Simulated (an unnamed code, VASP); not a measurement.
# KScSe2 in two plane-wave programs, part 2 of 2

One calculation is typed for both programs; each brings its own data sets and cutoff. How far apart do they land? The cell is invented: As first built, before any earlier steps moved the atoms (in the runner's words): it takes the ScAgSe2 structure with some of its atoms replaced by other elements, volume scaled by an estimate. It may not be a known or stable phase. The cell is taken from a series of VASP runs on this material, whose earlier steps may have relaxed, scaled or displaced it; both programs get it as it stands.

VASP 6.6.1 and the unnamed code.

So far. Step 2 (unnamed code: single point, PBE): The run ends at a pressure of -0.08 GPa, with forces up to 0.011 eV/Å. Step 3 (VASP: single point, PBE): The run ends at a pressure of 0.02 GPa, with forces up to 0.0030 eV/Å.

## 5. VASP: band structure, PBE (continued)

Level of this step: PBE; plane waves and PAW (Se, Sc_sv, K_sv); invented cell (VASP).

Numbers of over 12 decimals in the logs are rounded to 6 here.

From OUTCAR (step 5):

```text
  Total        0.0101257      0.0101257      0.0260518     -0.0000000      0.0000000      0.0000000
  in kB        0.1509174      0.1509173      0.3882865     -0.0000000      0.0000000      0.0000000
  external PRESSURE =       0.2300404 kB  Pullay stress =       0.0000000 kB

 POSITION                                       TOTAL-FORCE (eV/Angst)
 -----------------------------------------------------------------------------------
     -0.00000      2.30571      1.50636         0.000000     -0.000000      0.002908
      1.99681      1.15286      6.27641        -0.000000      0.000000     -0.002908
      0.00000      0.00000      0.00000         0.000000      0.000000     -0.000000
      0.00000      0.00000      3.89139         0.000000      0.000000     -0.000000
 -----------------------------------------------------------------------------------
    total drift:                                0.000000      0.000000      0.000000

  FREE ENERGIE OF THE ION-ELECTRON SYSTEM (eV)
  ---------------------------------------------------
  free  energy   TOTEN  =       -20.6880966161 eV

  energy  without entropy=      -20.6880965584  energy(sigma->0) =      -20.68809659

[... 1 part as in an earlier step ...]

[... 2 further parts left out ...]
[key lines of the parts left out:]
E-fermi :   2.8036
```

Spin-orbit coupling is off here; it would split degenerate levels, and it lifts a valence top of Se p states by about 0.1 eV.

## 6. The unnamed code: band structure, PBE

The same cell, functional, mesh and smearing now go to the unnamed code, which takes its cutoff from its data sets.

The cell is taken from a series of VASP runs on this material, whose earlier steps may have relaxed, scaled or displaced it; both programs get it as it stands.

Input file input.yaml:

```yaml
crystal:
  lattice:
    - [3.9936107685, 0.0, 0.0]
    - [-1.9968053843, 3.4585680172, 0.0]
    - [0.0, 0.0, 7.7827775027]
  atoms:
    - { symbol: Se, position: [0.33333333, 0.66666667, 0.1935507779] }
    - { symbol: Se, position: [0.66666667, 0.33333333, 0.8064492221] }
    - { symbol: Sc, position: [0.0, 0.0, 0.0] }
    - { symbol: K, position: [0.0, 0.0, 0.5] }
hamiltonian:
  xc: pbe
  pseudopotentials: { kind: paw }
kpoints:
  mp_grid: { grid: [8, 8, 4] }
  band_path:
    path:
      - [0.0, 0.0, 0.0]
      - [0.13333, 0.0, 0.0]
      - [0.3, 0.0, 0.0]
      - [0.46667, 0.0, 0.0]
      - [0.5, 0.0, 0.0]
      - [0.46667, 0.06667, 0.0]
      - [0.41111, 0.17778, 0.0]
      - [0.35556, 0.28889, 0.0]
      - [0.28889, 0.28889, 0.0]
      - [0.17778, 0.17778, 0.0]
      - [0.06667, 0.06667, 0.0]
      - [0.0, 0.0, 0.03333]
      - [0.0, 0.0, 0.2]
      - [0.0, 0.0, 0.36667]
      - [0.0, 0.0, 0.5]
      - [0.16667, 0.0, 0.5]
      - [0.3, 0.0, 0.5]
      - [0.46667, 0.0, 0.5]
      - [0.46667, 0.06667, 0.5]
      - [0.41111, 0.17778, 0.5]
      - [0.35556, 0.28889, 0.5]
      - [0.28889, 0.28889, 0.5]
      - [0.17778, 0.17778, 0.5]
      - [0.06667, 0.06667, 0.5]
      - [0.5, 0.0, 0.46667]
      - [0.5, 0.0, 0.3]
      - [0.5, 0.0, 0.13333]
      - [0.33333, 0.33333, 0.0]
      - [0.33333, 0.33333, 0.16667]
      - [0.33333, 0.33333, 0.33333]
      - [0.33333, 0.33333, 0.5]
    npoints: 1
scf:
  occupations: { method: fermi_dirac, width: 0.05 }
  n_extra_bands: 8
output:
  forces: true
  stress: true
  eigenvalues: true
```

Started as:

```bash
dft run input.yaml --threads 2 --pin off --max-ram 4608MiB --backend cpu --events-out ev --progress --plain --runs-dir out
```

The log of the run:

```text
[...]
Crystal: 4 atoms, lattice volume = 107.497 Å³
Basis set: ecut = 420 eV, 2127 PW (Γ), exchange–correlation on 54×54×108 points (8 copies of the dense FFT grid, shifted against one another)
Bands: 34, of which v1, the nominal top of the filled ones, is band 26 counted from 1 (25 counted from 0)
Symmetry: 12 space group operations
[...]
k-points: 35 of 256
[...]
k-point 0: bands = [... 22 lower, 5.1504, 6.1780, 6.8099, 6.8099, 8.6088, 8.7478, 8.7478, 9.8216, ... 4 higher]
  k-point 1: bands = [... 22 lower, 5.1669, 5.7106, 6.7643, 6.7643, 8.7558, 8.7558, 8.8742, 10.2264, ... 4 higher]
  k-point 2: bands = [... 22 lower, 5.1839, 5.2477, 6.7190, 6.7190, 8.7636, 8.7636, 9.0546, 10.7296, ... 4 higher]
  k-point 34: bands = [... 22 lower, 4.3540, 4.9278, 5.1571, 5.2213, 8.9610, 9.4213, 9.4833, 10.1823, ... 4 higher]
[key lines of the parts left out:]
SCF converged after 6 iterations
Free energy (F): -14618.160642 eV
Fermi energy:    7.498371 eV
P = ⅓ Tr σ = -0.0801 GPa (-0.801 kbar)
```

Run time: 4.1 s. Hardware: 2 threads of Arm Neoverse V2, shared host; peak memory 0.43 GiB.

## 7. Differences

The two programs side by side:

```tsv
quantity	unnamed code	VASP	difference
pressure (GPa)	-0.08	0.02	-0.10
gap over the path points (eV)	1.417	1.406	+0.011
```

Levels at points of the path, from each program's valence-band top (eV; 4 filled, then empty):

```tsv
k (reciprocal lattice)	unnamed code	VASP
0.000 0.000 0.000	-1.66 -0.63 0.00 0.00 1.80 1.94 1.94	-1.67 -0.63 0.00 0.00 1.79 1.93 1.93
0.133 0.000 0.000	-1.64 -0.92 -0.53 -0.29 1.83 2.09 2.21	-1.64 -0.92 -0.53 -0.30 1.82 2.08 2.20
0.300 0.000 0.000	-2.24 -1.58 -0.91 -0.86 1.62 2.59 2.61	-2.24 -1.59 -0.92 -0.87 1.61 2.58 2.60
0.467 0.000 0.000	-1.93 -1.59 -1.46 -1.11 1.42 2.70 2.79	-1.94 -1.59 -1.47 -1.11 1.41 2.69 2.78
0.500 0.000 0.000	-1.90 -1.59 -1.49 -1.12 1.42 2.70 2.79	-1.90 -1.59 -1.50 -1.12 1.41 2.69 2.78
0.467 0.067 0.000	-1.90 -1.62 -1.48 -1.25 1.52 2.70 2.77	-1.91 -1.63 -1.49 -1.25 1.51 2.69 2.76
0.411 0.178 0.000	-2.15 -1.70 -1.59 -1.51 1.91 2.69 2.69	-2.16 -1.71 -1.59 -1.52 1.90 2.68 2.68
0.356 0.289 0.000	-2.74 -1.69 -1.61 -1.61 2.16 2.63 2.68	-2.74 -1.70 -1.62 -1.61 2.15 2.62 2.67
0.289 0.289 0.000	-2.57 -1.73 -1.67 -1.49 2.15 2.58 2.69	-2.57 -1.73 -1.68 -1.49 2.14 2.57 2.69
0.178 0.178 0.000	-2.27 -1.75 -1.17 -0.89 1.98 2.38 2.73	-2.28 -1.75 -1.18 -0.89 1.96 2.37 2.72
```

At this near-relaxed geometry the largest component of a force difference is 14 meV/Å. Among the levels compared at these points, filled levels agree within 7 meV and empty ones within 12 meV.

## 8. Outcome

| Property | Result |
| --- | --- |
| difference in gap on the k mesh (single point, PBE) | 0.010 eV |
| difference in gap over the path points (band structure, PBE) | 0.011 eV |

In words: The difference in gap over the path points is 0.011 eV (band structure, PBE), within the 0.08 eV picked in this series as the mark of a large difference. Such differences can come from data sets, numerical settings and the points named under the comparisons, not from the functional's error against experiment.

[Lines on the potential files, build, host, timing and source positions are cut from VASP's logs without a mark.]

[Logs are printed without paths, hosts, clocks, repeated set-up lines and the standing remarks that a program may print on its own settings, such as how far it seeks lower states.]

[Hosts, paths, dates, database ids (printed as entryN), source tags and the programs' standing remarks are cut or masked in the printed files.]
